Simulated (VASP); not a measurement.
# MgPd (P4mm) in VASP: notebook, part 2 of 2

VASP 6.6.1. The steps go on from the part before.

## (4) Single point, r2SCAN (all Mg atoms moved -0.250 Å, as atom 1 along Cartesian [1 0 0])

File POSCAR:

```
MgPd
1.0
    3.1600000000      0.0000000000      0.0000000000
    0.0000000000      3.1600000000      0.0000000000
    0.0000000000      0.0000000000      3.1600000000
Mg Pd
1 1
Direct
   -0.0791139241      0.0000000000      0.0000000000
    0.5000000000      0.5000000000      0.5000000000
```

File INCAR.step1:

```
SYSTEM = MgPd
ALGO = Normal ; EDIFF = 1E-4
ENCUT = 520 ; GGA = PE
ISMEAR = 0 ; LASPH = .TRUE.
LCHARG = .FALSE. ; LREAL = .FALSE.
LWAVE = .TRUE. ; NBANDS = 13
NELM = 80 ; PREC = Accurate
SIGMA = 0.15
```

File INCAR.step2:

```
SYSTEM = MgPd
ALGO = Normal ; EDIFF = 1E-7
ENCUT = 520 ; ISIF = 2
ISMEAR = 0 ; ISTART = 1
LASPH = .TRUE. ; LCHARG = .FALSE.
LMIXTAU = .TRUE. ; LREAL = .FALSE.
LWAVE = .FALSE. ; METAGGA = R2SCAN
NBANDS = 13 ; NELM = 80
PREC = Accurate ; SIGMA = 0.15
```

File KPOINTS:

```
k-points
0
G
  16 16 16
  0 0 0
```

Potentials or basis: VASP PAW PBE potentials, release 64 (Mg, Pd).

Started as:

```console
$ cat potpaw_PBE.64/Mg/POTCAR potpaw_PBE.64/Pd/POTCAR > POTCAR
$ cp INCAR.step1 INCAR
$ mpirun -np 1 vasp_std > vasp.out
$ cp INCAR.step2 INCAR
$ mpirun -np 1 vasp_std > vasp.out
```

OUTCAR:

```text
SYSTEM = MgPd
   EDIFF = 1E-7
   ENCUT = 520
   ISIF = 2
   ISMEAR = 0
   ISTART = 1
   LASPH = .TRUE.
   LREAL = .FALSE.
   METAGGA = R2SCAN
   NELM = 80
   PREC = Accurate

 ion  position               nearest neighbor table
   1  0.921  0.000  0.000-   2 2.60   2 2.60   2 2.60   2 2.60   2 2.89   2 2.89   2 2.89   2 2.89

   2  0.500  0.500  0.500-   1 2.60   1 2.60   1 2.60   1 2.60   1 2.89   1 2.89   1 2.89   1 2.89

  LATTYP: Found a simple cubic cell.
 ALAT       =     3.1600000000

  Lattice vectors:

 A1 = (   3.1600000000,   0.0000000000,   0.0000000000)
 A2 = (   0.0000000000,   3.1600000000,   0.0000000000)
 A3 = (   0.0000000000,   0.0000000000,   3.1600000000)

Analysis of symmetry for initial positions (statically):
=====================================================================
 Subroutine PRICEL returns:
 Original cell was already a primitive cell.

 Routine SETGRP: Setting up the symmetry group for a
 simple cubic supercell.

 Subroutine GETGRP returns: Found  8 space group operations
 (whereof  8 operations were pure point group operations)
 out of a pool of 48 trial point group operations.

The static configuration has the point symmetry C_4v.

Analysis of symmetry for dynamics (positions and initial velocities):
=====================================================================
 Subroutine PRICEL returns:
 Original cell was already a primitive cell.

 Routine SETGRP: Setting up the symmetry group for a
 simple cubic supercell.

 Subroutine GETGRP returns: Found  8 space group operations
 (whereof  8 operations were pure point group operations)
 out of a pool of 48 trial point group operations.

The dynamic configuration has the point symmetry C_4v.

 Subroutine INISYM returns: Found  8 space group operations
 (whereof  8 operations are pure point group operations),
 and found     1 'primitive' translations

----------------------------------------------------------------------------------------

                                     Primitive cell

[... 120 lines left out ...]
   LRPA    =     F    only Hartree local field effects (RPA)
 non-spin polarized calculation
 Gauss-broadening in eV      SIGMA  =   0.15
  energy-cutoff  :      520.00
  volume of cell :       31.55
 maximum number of plane-waves:       876
 NGX is ok and might be reduce to    24
   NGX = 11   NGY = 11   NGZ = 11

 number of electron      12.0000002 magnetization

 Free energy of the ion-electron system (eV)
  ---------------------------------------------------
  ext. energy  EPLUGINS =         0.00000000
  ---------------------------------------------------
  free energy    TOTEN  =       -28.43466843 eV

  energy without entropy =      -28.42669910  energy(sigma->0) =      -28.43068376

 E-fermi :   6.7387     XC(G=0): -12.0458

 val. band max:        6.7277253817   @ k =   0.1250   0.0000   0.4375
 cond. band min:       6.7394171413   @ k =   0.5000   0.3750   0.1250
 fundamental gap:      0.0116917596
 Fermi energy:         6.7386960863

 k-point     1 :       0.0000    0.0000    0.0000
  band No.  band energies     occupation
      1      -1.2745      2.00000
      2       2.3922      2.00000
      3       2.4500      2.00000
      4       4.4397      2.00000
      5       4.4984      2.00000
      6       4.4984      2.00000
      7      14.1504      0.00000
      8      14.2645      0.00000
      9      14.2645      0.00000
     10      17.0252      0.00000
     11      17.1996      0.00000
     12      21.9928      0.00000
     13      26.6085      0.00000
[... 354 lines left out ...]
  band No.  band energies     occupation
      1      -0.6076      2.00000
      2       2.5695      2.00000
      3       2.6686      2.00000
      4       4.1310      2.00000
      5       4.2346      2.00000
      6       4.4925      2.00000
      7      11.0052      0.00000
      8      14.2299      0.00000
      9      15.2732      0.00000
     10      17.1233      0.00000
     11      19.4352      0.00000
     12      23.9201      0.00000
     13      24.3387      0.00000

 [... further k-points ...]

------------------------ aborting loop because EDIFF is reached ----------------------------------------

  FORCE on cell =-STRESS in cart. coord.  units (eV):
  Direction    XX          YY          ZZ          XY          YZ          ZX
  --------------------------------------------------------------------------------------
  -------------------------------------------------------------------------------------
  Total       -0.0428721      0.4108901      0.4108901      0.0000000      0.0000000      0.0000000
  in kB       -2.1768291     20.8629174     20.8629174      0.0000000      0.0000000      0.0000000
  external PRESSURE =      13.1830019 kB  Pullay stress =       0.0000000 kB

 VOLUME and BASIS-vectors are now :
 -----------------------------------------------------------------------------
  energy-cutoff  :      520.00
  volume of cell :       31.55
      direct lattice vectors                 reciprocal lattice vectors
     3.160000000  0.000000000  0.000000000     0.316455696  0.000000000  0.000000000
     0.000000000  3.160000000  0.000000000     0.000000000  0.316455696  0.000000000
     0.000000000  0.000000000  3.160000000     0.000000000  0.000000000  0.316455696

 POSITION                                       TOTAL-FORCE (eV/Angst)
 -----------------------------------------------------------------------------------
      2.91000      0.00000      0.00000         1.052493      0.000000      0.000000
      1.58000      1.58000      1.58000        -1.052493      0.000000     -0.000000
 -----------------------------------------------------------------------------------
    total drift:                                0.000297     -0.000000      0.000000

  FREE ENERGIE OF THE ION-ELECTRON SYSTEM (eV)
  ---------------------------------------------------
  free  energy   TOTEN  =       -28.4346684327 eV

  energy  without entropy=      -28.4266990968  energy(sigma->0) =      -28.43068376
```

OUTCAR.step1:

```text
SYSTEM = MgPd
   EDIFF = 1E-4
   ENCUT = 520
   GGA = PE
   ISMEAR = 0
   LASPH = .TRUE.
   LREAL = .FALSE.
[... 606 lines left out ...]
      2.91000      0.00000      0.00000         1.080093      0.000000      0.000000
      1.58000      1.58000      1.58000        -1.080093     -0.000000     -0.000000
 -----------------------------------------------------------------------------------
    total drift:                                0.009961     -0.000000     -0.000000

  FREE ENERGIE OF THE ION-ELECTRON SYSTEM (eV)
  ---------------------------------------------------
  free  energy   TOTEN  =        -8.0399437749 eV

  energy  without entropy=       -8.0312892564  energy(sigma->0) =       -8.03561652
```

OSZICAR.step1:

```text
N       E                     dE             d eps       ncg     rms          rms(c)
DAV:   1     0.458852948186E+02    0.45885E+02   -0.56345E+03 11050   0.810E+02
DAV:   2    -0.725418815046E+01   -0.53139E+02   -0.49322E+02 12205   0.163E+02
DAV:   3    -0.824955775605E+01   -0.99537E+00   -0.99306E+00 12783   0.229E+01
DAV:   4    -0.825451330553E+01   -0.49555E-02   -0.49552E-02 12020   0.178E+00
DAV:   5    -0.825458957129E+01   -0.76266E-04   -0.76265E-04 13010   0.228E-01    0.426E+00
DAV:   6    -0.809678531081E+01    0.15780E+00   -0.14601E+00 12020   0.876E+00    0.126E+00
DAV:   7    -0.805430493551E+01    0.42480E-01   -0.17277E-01 11775   0.305E+00    0.935E-01
DAV:   8    -0.804019156248E+01    0.14113E-01   -0.13024E-02 12150   0.904E-01    0.974E-02
DAV:   9    -0.803996273802E+01    0.22882E-03   -0.68592E-04 12690   0.185E-01    0.551E-02
DAV:  10    -0.803994377489E+01    0.18963E-04   -0.93798E-05  6460   0.594E-02
   1 F= -.80399438E+01 E0= -.80356165E+01  d E =-.865452E-02
```

It took 6 min on 1 thread of Intel Xeon Platinum 8259CL at 2.50GHz (Skylake/Cascade Lake), shared host; peak memory 0.3 GiB.

Results:

```
Free energy            : -28.4347 eV
Pressure               : 1.3 GPa
Largest force          : 1.052 eV/Å
Band gap on the k mesh : zero (bands 6 and 7 overlap by 3.86 eV)
```

Forces on the atoms (eV/Å):
```
Mg   1.052  0.000  0.000
Pd  -1.052  0.000  0.000
```

Levels at points of the mesh, in eV from the Fermi level:
| k point | band 3 | band 4 | band 5 | band 6 | band 7 | band 8 | band 9 | band 10 |
| --- | --- | --- | --- | --- | --- | --- | --- | --- |
| (0.00, 0.00, 0.00) | -4.29 | -2.30 | -2.24 | -2.24 | 7.41 | 7.53 | 7.53 | 10.29 |
| (0.50, 0.00, 0.00) | -3.52 | -3.03 | -3.03 | -2.20 | -0.30 | 9.01 | 10.94 | 10.94 |
| (0.00, 0.50, 0.00) | -3.58 | -3.10 | -3.01 | -2.15 | -0.37 | 9.00 | 11.02 | 11.19 |
| (0.50, 0.50, 0.00) | -2.98 | -2.92 | -1.48 | -0.31 | -0.26 | 2.81 | 5.51 | 14.28 |
| (0.00, 0.50, 0.50) | -2.92 | -2.92 | -1.49 | -0.30 | -0.30 | 2.75 | 5.50 | 14.30 |
| (0.50, 0.50, 0.50) | -4.50 | -1.44 | -1.42 | 3.49 | 3.49 | 3.62 | 6.41 | 7.47 |

Caveat: the cell differs from its parent crystal (all Mg atoms moved -0.250 Å, as atom 1 along Cartesian [1 0 0]); the PAW data sets were made with another functional, which shifts forces and pressure a little.

## (5) Single point, r2SCAN (all Mg atoms moved +0.438 Å, as atom 1 along Cartesian [1 0 0])

Changes to POSCAR since step 4:

```diff
@@ -8,3 +8,3 @@
 Direct
-   -0.0791139241      0.0000000000      0.0000000000
+    0.1384493671      0.0000000000      0.0000000000
     0.5000000000      0.5000000000      0.5000000000
```

File INCAR.step1:

```
SYSTEM = MgPd
PREC     = Accurate       ! precision mode
ENCUT    = 520            ! plane-wave cutoff, eV
ISMEAR   = 0              ! smearing method
SIGMA    = 0.15           ! smearing width, eV
LREAL    = .False.        ! projectors in reciprocal space
LASPH    = .True.         ! aspherical terms in the spheres
NELM     = 100            ! most SCF steps
NBANDS   = 13             ! bands
GGA      = PE             ! functional
ALGO     = Normal         ! electronic algorithm
EDIFF    = 1E-4           ! SCF threshold, eV
LWAVE    = .True.         ! write WAVECAR
LCHARG   = .False.        ! write CHGCAR
```

File INCAR.step2:

```
SYSTEM = MgPd
PREC     = Accurate       ! precision mode
ENCUT    = 520            ! plane-wave cutoff, eV
EDIFF    = 1E-6           ! SCF threshold, eV
ISMEAR   = 0              ! smearing method
SIGMA    = 0.15           ! smearing width, eV
LREAL    = .False.        ! projectors in reciprocal space
LASPH    = .True.         ! aspherical terms in the spheres
NELM     = 100            ! most SCF steps
ALGO     = Normal         ! electronic algorithm
ISIF     = 2              ! what is computed and relaxed
LWAVE    = .False.        ! write WAVECAR
LCHARG   = .True.         ! write CHGCAR
METAGGA  = R2SCAN         ! meta-GGA
LMIXTAU  = .True.       
LELF     = .True.         ! ELF
LVHAR    = .True.       
NBANDS   = 13             ! bands
ISTART   = 1
```

File KPOINTS:

```
Automatic mesh
0
Gamma
  16 16 16
  0 0 0
```

Potentials or basis: VASP PAW PBE potentials, release 64 (Mg, Pd).

Started as:

```console
$ cat potpaw_PBE.64/Mg/POTCAR potpaw_PBE.64/Pd/POTCAR > POTCAR
$ cp INCAR.step1 INCAR
$ mpirun -np 1 vasp_std > vasp.out
$ cp INCAR.step2 INCAR
$ mpirun -np 1 vasp_std > vasp.out
```

OUTCAR:

```text
SYSTEM = MgPd
   PREC = Accurate
   ENCUT = 520
   EDIFF = 1E-6
   ISMEAR = 0
   LREAL = .False.
   LASPH = .True.
   NELM = 100
   ISIF = 2
   METAGGA = R2SCAN
   ISTART = 1

 ion  position               nearest neighbor table
   1  0.138  0.000  0.000-   2 2.51   2 2.51   2 2.51   2 2.51   2 3.01   2 3.01   2 3.01   2 3.01

   2  0.500  0.500  0.500-   1 2.51   1 2.51   1 2.51   1 2.51   1 3.01   1 3.01   1 3.01   1 3.01

  LATTYP: Found a simple cubic cell.
 ALAT       =     3.1600000000

  Lattice vectors:

 A1 = (   3.1600000000,   0.0000000000,   0.0000000000)
 A2 = (   0.0000000000,   3.1600000000,   0.0000000000)
 A3 = (   0.0000000000,   0.0000000000,   3.1600000000)

Analysis of symmetry for initial positions (statically):
=====================================================================
 Subroutine PRICEL returns:
 Original cell was already a primitive cell.

 Routine SETGRP: Setting up the symmetry group for a
 simple cubic supercell.

 Subroutine GETGRP returns: Found  8 space group operations
 (whereof  8 operations were pure point group operations)
 out of a pool of 48 trial point group operations.

The static configuration has the point symmetry C_4v.

Analysis of symmetry for dynamics (positions and initial velocities):
=====================================================================
 Subroutine PRICEL returns:
 Original cell was already a primitive cell.

 Routine SETGRP: Setting up the symmetry group for a
 simple cubic supercell.

 Subroutine GETGRP returns: Found  8 space group operations
 (whereof  8 operations were pure point group operations)
 out of a pool of 48 trial point group operations.

The dynamic configuration has the point symmetry C_4v.

 Subroutine INISYM returns: Found  8 space group operations
 (whereof  8 operations are pure point group operations),
 and found     1 'primitive' translations

----------------------------------------------------------------------------------------

                                     Primitive cell

[... 120 lines left out ...]
   LRPA    =     F    only Hartree local field effects (RPA)
 non-spin polarized calculation
 Gauss-broadening in eV      SIGMA  =   0.15
  energy-cutoff  :      520.00
  volume of cell :       31.55
 maximum number of plane-waves:       876
 NGX is ok and might be reduce to    24
   NGX = 11   NGY = 11   NGZ = 11

 number of electron      12.0000002 magnetization

 Free energy of the ion-electron system (eV)
  ---------------------------------------------------
  ext. energy  EPLUGINS =         0.00000000
  ---------------------------------------------------
  free energy    TOTEN  =       -28.16652389 eV

  energy without entropy =      -28.15848011  energy(sigma->0) =      -28.16250200

 E-fermi :   6.7465     XC(G=0): -12.0086

 val. band max:        6.7450143240   @ k =   0.4375   0.4375   0.1875
 cond. band min:       6.7605364736   @ k =   0.4375   0.0000   0.0000
 fundamental gap:      0.0155221497
 Fermi energy:         6.7464820074

 k-point     1 :       0.0000    0.0000    0.0000
  band No.  band energies     occupation
      1      -1.2438      2.00000
      2       2.2600      2.00000
      3       2.4388      2.00000
      4       4.2975      2.00000
      5       4.4767      2.00000
      6       4.4767      2.00000
      7      14.0180      0.00000
      8      14.3085      0.00000
      9      14.3085      0.00000
     10      17.1998      0.00000
     11      17.6224      0.00000
     12      21.5037      0.00000
     13      26.0276      0.00000
[... 354 lines left out ...]
  band No.  band energies     occupation
      1      -0.5718      2.00000
      2       2.4798      2.00000
      3       2.6176      2.00000
      4       3.9910      2.00000
      5       4.2125      2.00000
      6       4.4650      2.00000
      7      11.0109      0.00000
      8      14.1812      0.00000
      9      15.4541      0.00000
     10      17.4262      0.00000
     11      19.3446      0.00000
     12      23.5655      0.00000
     13      24.2839      0.00000

 [... further k-points ...]

------------------------ aborting loop because EDIFF is reached ----------------------------------------

  FORCE on cell =-STRESS in cart. coord.  units (eV):
  Direction    XX          YY          ZZ          XY          YZ          ZX
  --------------------------------------------------------------------------------------
  -------------------------------------------------------------------------------------
  Total        0.1094718      1.5619164      1.5619164      0.0000000      0.0000000      0.0000000
  in kB        5.5584207     79.3061983     79.3061983      0.0000000      0.0000000      0.0000000
  external PRESSURE =      54.7236058 kB  Pullay stress =       0.0000000 kB

 VOLUME and BASIS-vectors are now :
 -----------------------------------------------------------------------------
  energy-cutoff  :      520.00
  volume of cell :       31.55
      direct lattice vectors                 reciprocal lattice vectors
     3.160000000  0.000000000  0.000000000     0.316455696  0.000000000  0.000000000
     0.000000000  3.160000000  0.000000000     0.000000000  0.316455696  0.000000000
     0.000000000  0.000000000  3.160000000     0.000000000  0.000000000  0.316455696

 POSITION                                       TOTAL-FORCE (eV/Angst)
 -----------------------------------------------------------------------------------
      0.43750      0.00000      0.00000        -1.794428     -0.000000     -0.000000
      1.58000      1.58000      1.58000         1.794428      0.000000      0.000000
 -----------------------------------------------------------------------------------
    total drift:                               -0.001921     -0.000000      0.000000

  FREE ENERGIE OF THE ION-ELECTRON SYSTEM (eV)
  ---------------------------------------------------
  free  energy   TOTEN  =       -28.1665238946 eV

  energy  without entropy=      -28.1584801062  energy(sigma->0) =      -28.16250200
```

Run time: 5.2 min. Hardware: 1 thread of Intel Xeon Platinum 8259CL at 2.50GHz (Skylake/Cascade Lake), shared host; peak memory 0.31 GiB.

What came out:

```
Free energy            : -28.1665 eV
Pressure               : 5.5 GPa
Largest force          : 1.794 eV/Å
Band gap on the k mesh : zero (bands 6 and 7 overlap by 3.82 eV)
```

Forces on the atoms (eV/Å):
```
Mg  -1.794  0.000  0.000
Pd   1.794  0.000  0.000
```

Stress tensor (GPa, compression positive):
```
0.56 0.00 0.00
0.00 7.93 0.00
0.00 0.00 7.93
```

Caveat: the cell differs from its parent crystal (all Mg atoms moved +0.438 Å, as atom 1 along Cartesian [1 0 0]); the stress differs along the axes, from 1 to 8 GPa; the PAW data sets were made with another functional, which shifts forces and pressure a little.

## (6) The runs side by side

| cell | gap on the mesh (eV) | pressure (GPa) | largest force (eV/Å) |
| --- | --- | --- | --- |
| as given, atomic positions A | none | 7.3 | 2.02 |
| as given, atomic positions B | none | 3.9 | 1.56 |
| as given, atomic positions C | none | 1.3 | 1.05 |
| as given, atomic positions D | none | 5.5 | 1.79 |

Alike in all rows: task single point; level r2SCAN; potentials or basis VASP PAW PBE potentials, release 64 (Mg, Pd); no spin polarisation; k mesh 16 × 16 × 16; cutoff (eV) 520; smearing gaussian 0.15 eV.

Caveats: the PAW data sets were made with another functional, which shifts forces and pressure a little; the stress differs along the axes, from 1 to 11 GPa (at least some runs); the stress differs along the axes, from 0 to 6 GPa (at least some runs); the stress differs along the axes, from 1 to 8 GPa (at least some runs).

Total energies depend on the potentials used, so only differences within one code and one set of settings carry meaning.
